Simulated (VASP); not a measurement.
Input of a VASP 6.6.1 run:

Contents of INCAR:

```
  PREC = Accurate
  ENCUT = 520
  EDIFF = 1E-7
  ISMEAR = 0
  SIGMA = 0.1
  LREAL = False
  LASPH = True
  NELM = 100
  ALGO = Normal
  ISIF = 2
  LWAVE = False
  LCHARG = False
  GGA = PS
  NBANDS = 28
```

File KPOINTS:

```
regular mesh
0
Gamma
  10 10 10
```

Contents of POSCAR:

```
NaWO3
1.0
    4.0004804581      0.0000000000      0.0000000000
    0.0000000000      4.0004804581      0.0000000000
    0.0000000000      0.0000000000      4.0004804581
Na W O
1 1 3
Direct
    0.0000000000      0.0000000000      0.0000000000
    0.5000000000      0.5000000000      0.5000000000
    0.5000000000      0.5000000000      0.0000000000
    0.0000000000      0.5000000000      0.5000000000
    0.5000000000      0.0000000000      0.5000000000
```

Potentials or basis: VASP PAW PBE potentials, release 64 (Na_pv, W_sv, O).

Launch:

```console
$ cat potpaw_PBE.64/Na_pv/POTCAR potpaw_PBE.64/W_sv/POTCAR potpaw_PBE.64/O/POTCAR > POTCAR
$ mpirun -np 1 vasp_std > vasp.out
```

Q: Estimate the pressure.

A: -16.3 GPa.

Caveat: the PAW data sets were made with another functional, which shifts forces and pressure a little; an odd number of electrons without spin polarisation forces a metal; a magnetic or distorted state may lie lower.

The PBEsol single point behind this (5 atoms in its input) took 1.8 min of wall time on one MPI rank of AMD EPYC 7R13. The host was shared with other jobs.
